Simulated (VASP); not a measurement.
# CaPb3 (Pm-3m) in VASP: further runs

CaPb3 is run at these levels: r2SCAN; tasks: single point.

Everything below comes from runs of VASP 6.6.1. Logs are shortened: lines on timing, memory, paths and dates and some standing lists are left out, and cuts for length are marked.

**1. The cell of the first run**

The structure is cubic, space group Pm-3m (No. 221). The conventional cell has a = 4.920 Å, b = 4.920 Å, c = 4.920 Å, α = 90.00°, β = 90.00°, γ = 90.00°. Ca (site symmetry m-3m) has 12 Pb at 3.48 Å within 4.6 Å. Within 4.6 Å of Pb (site symmetry 4/mmm) lie 4 Ca at 3.48 Å and 8 Pb at 3.48 Å.

**2. Single point, r2SCAN**

The input, POSCAR:

```
CaPb3
1.0
    4.9197266900      0.0000000000      0.0000000000
    0.0000000000      4.9197266900      0.0000000000
    0.0000000000      0.0000000000      4.9197266900
Ca Pb
1 3
Direct
    0.0000000000      0.0000000000      0.0000000000
    0.0000000000      0.5000000000      0.5000000000
    0.5000000000      0.0000000000      0.5000000000
    0.5000000000      0.5000000000      0.0000000000
```

The input, INCAR.step1:

```
SYSTEM = CaPb3
PREC = Accurate
ENCUT = 520
ISMEAR = -1
SIGMA = 0.1
LREAL = .FALSE.
LASPH = .TRUE.
NELM = 80
NBANDS = 34
GGA = PE
ALGO = Normal
EDIFF = 1E-4
LWAVE = .TRUE.
LCHARG = .FALSE.
```

The input, INCAR.step2:

```
SYSTEM = CaPb3
PREC = Accurate
ENCUT = 520
EDIFF = 1E-6
ISMEAR = -1
SIGMA = 0.1
LREAL = .FALSE.
LASPH = .TRUE.
NELM = 80
ALGO = Normal
ISIF = 2
LWAVE = .FALSE.
LCHARG = .FALSE.
METAGGA = R2SCAN
LMIXTAU = .TRUE.
NBANDS = 34
ISTART = 1
```

The input, KPOINTS:

```
regular mesh
0
G
  7 7 7
  0 0 0
```

Potentials or basis: VASP PAW PBE potentials, release 64 (Ca_sv, Pb_d).

Run with:

```console
> cat potpaw_PBE.64/Ca_sv/POTCAR potpaw_PBE.64/Pb_d/POTCAR > POTCAR
> cp INCAR.step1 INCAR
> mpirun -np 1 vasp_std > vasp.out
> cp INCAR.step2 INCAR
> mpirun -np 1 vasp_std > vasp.out
```

OUTCAR:

```text
SYSTEM = CaPb3
   PREC = Accurate
   ENCUT = 520
   EDIFF = 1E-6
   ISMEAR = -1
   LREAL = .FALSE.
   LASPH = .TRUE.
   NELM = 80
   ISIF = 2
   METAGGA = R2SCAN
   ISTART = 1

 ion  position               nearest neighbor table
   1  0.000  0.000  0.000-   2 3.48   3 3.48   4 3.48   2 3.48   3 3.48   2 3.48   4 3.48   2 3.48
                             3 3.48   4 3.48   3 3.48   4 3.48
   2  0.000  0.500  0.500-   1 3.48   3 3.48   4 3.48   1 3.48   4 3.48   1 3.48   3 3.48   1 3.48
                             3 3.48   4 3.48   4 3.48   3 3.48
   3  0.500  0.000  0.500-   1 3.48   2 3.48   4 3.48   1 3.48   4 3.48   2 3.48   4 3.48   4 3.48
                             1 3.48   2 3.48   1 3.48   2 3.48
   4  0.500  0.500  0.000-   1 3.48   2 3.48   3 3.48   2 3.48   3 3.48   1 3.48   3 3.48   3 3.48
                             1 3.48   2 3.48   2 3.48   1 3.48

  LATTYP: Found a simple cubic cell.
 ALAT       =     4.9197266900

  Lattice vectors:

 A1 = (   4.9197266900,   0.0000000000,   0.0000000000)
 A2 = (   0.0000000000,   4.9197266900,   0.0000000000)
 A3 = (   0.0000000000,   0.0000000000,   4.9197266900)

Analysis of symmetry for initial positions (statically):
=====================================================================
 Subroutine PRICEL returns:
 Original cell was already a primitive cell.

 Routine SETGRP: Setting up the symmetry group for a
 simple cubic supercell.

 Subroutine GETGRP returns: Found 48 space group operations
 (whereof 48 operations were pure point group operations)
 out of a pool of 48 trial point group operations.

The static configuration has the point symmetry O_h .

Analysis of symmetry for dynamics (positions and initial velocities):
=====================================================================
 Subroutine PRICEL returns:
 Original cell was already a primitive cell.

 Routine SETGRP: Setting up the symmetry group for a
 simple cubic supercell.

 Subroutine GETGRP returns: Found 48 space group operations
 (whereof 48 operations were pure point group operations)
 out of a pool of 48 trial point group operations.

The dynamic configuration has the point symmetry O_h .

 Subroutine INISYM returns: Found 48 space group operations
 (whereof 48 operations are pure point group operations),
 and found     1 'primitive' translations

----------------------------------------------------------------------------------------

                                     Primitive cell

  volume of cell :     119.0756

  direct lattice vectors                    reciprocal lattice vectors
     4.919726690  0.000000000  0.000000000     0.203263324  0.000000000  0.000000000
     0.000000000  4.919726690  0.000000000     0.000000000  0.203263324  0.000000000
     0.000000000  0.000000000  4.919726690     0.000000000  0.000000000  0.203263324

  length of vectors
     4.919726690  4.919726690  4.919726690     0.203263324  0.203263324  0.203263324

  position of ions in fractional coordinates (direct lattice)
     0.000000000  0.000000000  0.000000000
     0.000000000  0.500000000  0.500000000
     0.500000000  0.000000000  0.500000000
     0.500000000  0.500000000  0.000000000

  ion indices of the primitive-cell ions
   primitive index   ion index
                 1           1
                 2           2
                 3           3
                 4           4

----------------------------------------------------------------------------------------

 KPOINTS: regular mesh

Automatic generation of k-mesh.
 Grid dimensions read from file:
 generate k-points for:    7    7    7

 Generating k-lattice:

  Cartesian coordinates                     Fractional coordinates (reciprocal lattice)
     0.029037618  0.000000000  0.000000000     0.142857143  0.000000000  0.000000000
     0.000000000  0.029037618  0.000000000     0.000000000  0.142857143  0.000000000
     0.000000000  0.000000000  0.029037618     0.000000000  0.000000000  0.142857143

  Length of vectors
     0.029037618  0.029037618  0.029037618

  Shift w.r.t. Gamma in fractional coordinates (k-lattice)
     0.000000000  0.000000000  0.000000000

 Subroutine IBZKPT returns following result:
 ===========================================

 Found     20 irreducible k-points:

 Following reciprocal coordinates:
            Coordinates               Weight
  0.000000  0.000000  0.000000      1.000000
  0.142857  0.000000  0.000000      6.000000
  0.285714  0.000000  0.000000      6.000000
  0.428571  0.000000  0.000000      6.000000
  0.142857  0.142857  0.000000     12.000000
  0.285714  0.142857  0.000000     24.000000
[... 12 lines left out ...]
  0.428571  0.428571  0.285714     24.000000
  0.428571  0.428571  0.428571      8.000000
   k-points           NKPTS =     20   k-points in BZ     NKDIM =     20   number of bands    NBANDS=     34
   number of dos      NEDOS =    301   number of ions     NIONS =      4
   total plane-waves  NPLWV =  64000
   dimension x,y,z NGX =    40 NGY =   40 NGZ =   40
   dimension x,y,z NGXF=    80 NGYF=   80 NGZF=   80
   ions per type =               1   3
   NGX,Y,Z   is equivalent  to a cutoff of  13.52, 13.52, 13.52 a.u.
   NGXF,Y,Z  is equivalent  to a cutoff of  27.03, 27.03, 27.03 a.u.
 SYSTEM =  CaPb3
   PREC   = accura    normal or accurate (medium, high low for compatibility)
   ISTART =      1    job   : 0-new  1-cont  2-samecut
   ICHARG =      0    charge: 1-file 2-atom 10-const
   ISPIN  =      1    spin polarized calculation?
   LNONCOLLINEAR =      F non collinear calculations
   LSORBIT =      F    spin-orbit coupling
   LASPH  =      T    aspherical Exc in radial PAW
   ENCUT  =  520.0 eV  38.22 Ry    6.18 a.u.   9.15  9.15  9.15*2*pi/ulx,y,z
   NELM   =     80;   NELMIN=  2; NELMDL=  0     # of ELM steps
   EDIFF  = 0.1E-05   stopping-criterion for ELM
   LREAL  =      F    real-space projection
   EDIFFG = 0.1E-04   stopping-criterion for IOM
   NSW    =      0    number of steps for IOM
   IBRION =     -1    ionic relax: 0-MD 1-quasi-New 2-CG
   NFREE  =      0    steps in history (QN), initial steepest desc. (CG)
   ISIF   =      2    stress and relaxation
   ISYM   =      2    0-nonsym 1-usesym 2-fastsym
   POTIM  = 0.5000    time-step for ionic-motion
   TEBEG  =    0.0;   TEEND  =   0.0 temperature during run
   PSTRESS=    0.0 pullay stress
   NELECT =      52.0000    total number of electrons
   NUPDOWN=      -1.0000    fix difference up-down
   EMIN   =  10.00;   EMAX   =-10.00  energy-range for DOS
   EFERMI =   0.00;   METHOD = LEGACY
   ISMEAR =    -1;   SIGMA  =   0.10  broadening in eV -4-tet -1-fermi 0-gaus
   EFERMI_NEDOS =   21; number of points for ismear=-14 and -15
   IALGO  =     38    algorithm
   IMIX   =      4    mixing-type and parameters
     AMIX     =   0.40;   BMIX     =  1.00
     AMIX_MAG =   1.60;   BMIX_MAG =  1.00
  volume/ion in A,a.u.               =      29.77       200.89
  Fermi-wavevector in a.u.,A,eV,Ry     =   1.242038  2.347112 20.989150  1.542659
  Thomas-Fermi vector in A             =   2.376410
   LORBIT       =      0    0 simple, 1 ext, 2 COOP (PROOUT), +10 PAW based schemes
   METAGGA = R2SCAN    functional components
   LHFCALC =     F    Hartree Fock is set to
   AEXX    =    0.0000 exact exchange contribution
   IVDW    =     0    specifies the selected vdW correction
   LEPSILON=     F    determine dielectric tensor
   LRPA    =     F    only Hartree local field effects (RPA)
 non-spin polarized calculation
  energy-cutoff  :      520.00
  volume of cell :      119.08
 maximum number of plane-waves:      3225
 NGX is ok and might be reduce to    40
   NGX = 19   NGY = 19   NGZ = 19

 number of electron      51.9999984 magnetization

 Free energy of the ion-electron system (eV)
  ---------------------------------------------------
  ext. energy  EPLUGINS =         0.00000000
  ---------------------------------------------------
  free energy    TOTEN  =      -177.44982707 eV

  energy without entropy =     -177.37808563  energy(sigma->0) =     -177.41395635

 E-fermi :   6.4200     XC(G=0): -10.6360

 val. band max:        6.4012192590   @ k =   0.4286   0.2857   0.0000
 cond. band min:       6.4365337010   @ k =   0.4286   0.1429   0.0000
 fundamental gap:      0.0353144420
 Fermi energy:         6.4199695894

 k-point     1 :       0.0000    0.0000    0.0000
  band No.  band energies     occupation
      1     -37.0458      2.00000
      2     -17.1878      2.00000
      3     -17.1878      2.00000
      4     -17.1878      2.00000
      5     -11.2713      2.00000
      6     -11.2713      2.00000
[... 26 lines left out ...]
     33       9.3416      0.00000
     34       9.3416      0.00000

 k-point     2 :       0.1429    0.0000    0.0000
  band No.  band energies     occupation
      1     -37.0457      2.00000
      2     -17.1901      2.00000
      3     -17.1881      2.00000
      4     -17.1881      2.00000
      5     -11.2677      2.00000
      6     -11.2506      2.00000
[... 26 lines left out ...]
     33      10.0674      0.00000
     34      10.4059      0.00000

 k-point     3 :       0.2857    0.0000    0.0000
  band No.  band energies     occupation
      1     -37.0456      2.00000
      2     -17.1952      2.00000
      3     -17.1887      2.00000
      4     -17.1887      2.00000
      5     -11.2594      2.00000
      6     -11.1992      2.00000
[... 26 lines left out ...]
     33      10.0805      0.00000
     34      10.3429      0.00000

 k-point     4 :       0.4286    0.0000    0.0000
  band No.  band energies     occupation
      1     -37.0456      2.00000
      2     -17.1994      2.00000
      3     -17.1892      2.00000
      4     -17.1892      2.00000
      5     -11.2523      2.00000
      6     -11.1583      2.00000
[... 26 lines left out ...]
     33       9.8282      0.00000
     34      11.8870      0.00000

 k-point     5 :       0.1429    0.1429    0.0000
  band No.  band energies     occupation
      1     -37.0457      2.00000
      2     -17.1908      2.00000
      3     -17.1896      2.00000
      4     -17.1883      2.00000
      5     -11.2530      2.00000
      6     -11.2414      2.00000
[... 473 lines left out ...]
 k-point    18 :       0.4286    0.2857    0.2857
  band No.  band energies     occupation
      1     -37.0453      2.00000
      2     -17.1963      2.00000
      3     -17.1941      2.00000
      4     -17.1923      2.00000
      5     -11.1878      2.00000
      6     -11.1481      2.00000
[... 26 lines left out ...]
     33      10.5661      0.00000
     34      11.0350      0.00000

 k-point    19 :       0.4286    0.4286    0.2857
  band No.  band energies     occupation
      1     -37.0453      2.00000
      2     -17.1955      2.00000
      3     -17.1950      2.00000
      4     -17.1927      2.00000
      5     -11.1729      2.00000
      6     -11.1468      2.00000
[... 26 lines left out ...]
     33      10.6007      0.00000
     34      11.6909      0.00000

 k-point    20 :       0.4286    0.4286    0.4286
  band No.  band energies     occupation
      1     -37.0452      2.00000
      2     -17.1946      2.00000
      3     -17.1940      2.00000
      4     -17.1940      2.00000
      5     -11.1762      2.00000
      6     -11.1610      2.00000
[... 26 lines left out ...]
     33      11.9402      0.00000
     34      11.9408      0.00000

------------------------ aborting loop because EDIFF is reached ----------------------------------------

  FORCE on cell =-STRESS in cart. coord.  units (eV):
  Direction    XX          YY          ZZ          XY          YZ          ZX
  --------------------------------------------------------------------------------------
  -------------------------------------------------------------------------------------
  Total        0.0154082      0.0154082      0.0154082     -0.0000000     -0.0000000     -0.0000000
  in kB        0.2073199      0.2073199      0.2073199     -0.0000000     -0.0000000     -0.0000000
  external PRESSURE =       0.2073199 kB  Pullay stress =       0.0000000 kB

 VOLUME and BASIS-vectors are now :
 -----------------------------------------------------------------------------
  energy-cutoff  :      520.00
  volume of cell :      119.08
      direct lattice vectors                 reciprocal lattice vectors
     4.919726690  0.000000000  0.000000000     0.203263324  0.000000000  0.000000000
     0.000000000  4.919726690  0.000000000     0.000000000  0.203263324  0.000000000
     0.000000000  0.000000000  4.919726690     0.000000000  0.000000000  0.203263324

 POSITION                                       TOTAL-FORCE (eV/Angst)
 -----------------------------------------------------------------------------------
      0.00000      0.00000      0.00000         0.000000      0.000000      0.000000
      0.00000      2.45986      2.45986         0.000000      0.000000      0.000000
      2.45986      0.00000      2.45986         0.000000      0.000000      0.000000
      2.45986      2.45986      0.00000         0.000000      0.000000      0.000000
 -----------------------------------------------------------------------------------
    total drift:                               -0.000000     -0.000000     -0.000000

  FREE ENERGIE OF THE ION-ELECTRON SYSTEM (eV)
  ---------------------------------------------------
  free  energy   TOTEN  =      -177.4498270702 eV

  energy  without entropy=     -177.3780856316  energy(sigma->0) =     -177.41395635
```

It took 2.2 min on 1 thread of Intel Xeon 6975P-C (Granite Rapids), shared host; peak memory 0.29 GiB.

What came out:

```
Free energy            : -177.4498 eV
Pressure               : 0.0 GPa
Band gap on the k mesh : zero (bands 26 and 27 overlap by 2.19 eV)
```

Levels at points of the mesh, in eV from the Fermi level:
| k point | band 24 | band 25 | band 26 | band 27 | band 28 | band 29 |
| --- | --- | --- | --- | --- | --- | --- |
| (0.00, 0.00, 0.00) | -2.75 | -2.75 | 2.17 | 2.17 | 2.17 | 2.29 |

Caveat: the PAW data sets were made with another functional, which shifts forces and pressure a little; spin-orbit coupling is left out, which moves the levels of the heavy elements.

**3. Single point, r2SCAN**

This run uses another cell than the first one, of 30.36 Å³/atom.

The input, POSCAR:

```
CaPb3
1.0
    4.9523086100      0.0000000000      0.0000000000
    0.0000000000      4.9523086100      0.0000000000
    0.0000000000      0.0000000000      4.9523086100
Ca Pb
1 3
Direct
    0.0000000000      0.0000000000      0.0000000000
    0.0000000000      0.5000000000      0.5000000000
    0.5000000000      0.0000000000      0.5000000000
    0.5000000000      0.5000000000      0.0000000000
```

The input, INCAR.step1:

```
ALGO = Normal
EDIFF = 1E-4
ENCUT = 520
GGA = PE
ISMEAR = -1
LASPH = True
LCHARG = False
LREAL = False
LWAVE = True
NBANDS = 34
NELM = 80
PREC = Accurate
SIGMA = 0.1
```

The input, INCAR.step2:

```
ALGO = Normal
EDIFF = 1E-6
ENCUT = 520
ISIF = 2
ISMEAR = -1
ISTART = 1
LASPH = True
LCHARG = False
LMIXTAU = True
LREAL = False
LWAVE = False
METAGGA = R2SCAN
NBANDS = 34
NELM = 80
PREC = Accurate
SIGMA = 0.1
```

The input, KPOINTS:

```
k-points
0
Gamma
  7 7 7
```

Potentials or basis: VASP PAW PBE potentials, release 64 (Ca_sv, Pb_d).

Run with:

```console
> cat potpaw_PBE.64/Ca_sv/POTCAR potpaw_PBE.64/Pb_d/POTCAR > POTCAR
> cp INCAR.step1 INCAR
> mpirun -np 1 vasp_std > vasp.out
> cp INCAR.step2 INCAR
> mpirun -np 1 vasp_std > vasp.out
```

It took 2.5 min on 1 thread of Intel Xeon 6975P-C (Granite Rapids), shared host; peak memory 0.28 GiB.

The run converged. Its results:

```yaml
Free_energy: -177.4455 eV
Pressure: -0.8 GPa
Band_gap_on_the_k_mesh: zero (bands 26 and 27 overlap by 2.18 eV)
```

Levels at points of the mesh, in eV from the Fermi level:
```tsv
k point	band 22	band 23	band 24	band 25	band 26	band 27	band 28	band 29	band 30	band 31
(0.00, 0.00, 0.00)	-6.96	-2.69	-2.69	-2.69	2.14	2.14	2.14	2.24	2.75	2.75
```

Caveat: the PAW data sets were made with another functional, which shifts forces and pressure a little; spin-orbit coupling is left out, which moves the levels of the heavy elements.

(Continued in part 2 of 2.)
